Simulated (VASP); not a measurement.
**ScSi2: relaxation of cell and atoms with PBE**

ScSi2:

```
CELL_PARAMETERS angstrom
4.02939 0.00000 0.00000
-2.01469 3.48955 0.00000
0.00000 0.00000 3.63446
ATOMIC_POSITIONS crystal
Sc 0.00000 0.00000 0.00000
Si 0.33333 0.66667 0.50000
Si 0.66667 0.33333 0.50000
```

- Program: VASP 6.6.1
- Task: relaxation of cell and atoms
- Functional: PBE
- Potentials or basis: VASP PAW PBE potentials, release 64 (Sc_sv, Si)
- Cutoff: 520 eV
- k mesh: 11 × 11 × 9
- Occupations: gaussian, width 0.1 eV
- Spin: no spin polarisation
- Further INCAR settings: ALGO = Normal; EDIFF = 1e-07; IBRION = 2; POTIM = 0.3; EDIFFG = -0.005; NSW = 60; ISIF = 3

The relaxed volume is 17.02 Å³/atom and the relaxed cell is a = 4.029 Å, b = 4.029 Å, c = 3.632 Å, α = 90.00°, β = 90.00°, γ = 120.00°. The space group after relaxing (to 0.05 Å) is P6/mmm (No. 191). The energy gained by relaxing is 0.0 meV/atom and the ionic steps are 3. The pressure after relaxing is 0.0 GPa and the band gap on the k mesh is none (metal or under the smearing width).

Final structure:
```xyz
3
Lattice="4.0295 0.0000 0.0000 -2.0147 3.4896 0.0000 0.0000 0.0000 3.6317" Properties=species:S:1:pos:R:3 pbc="T T T"
Sc    0.0000    0.0000    0.0000
Si    0.0000    2.3264    1.8159
Si    2.0147    1.1632    1.8159
```

Levels at points of the mesh, in eV from the Fermi level:
```tsv
k point	band 6	band 7	band 8	band 9	band 10	band 11	band 12	band 13
(0.00, 0.00, 0.00)	-3.58	-3.58	-1.62	-1.17	-1.12	0.70	0.70	1.69
```

Wall time 2.1 min on 1 thread of Intel(R) Xeon(R) Platinum 8175M CPU @ 2.50GHz (Skylake/Cascade Lake), with other jobs on the host, peak memory 0.19 GiB.
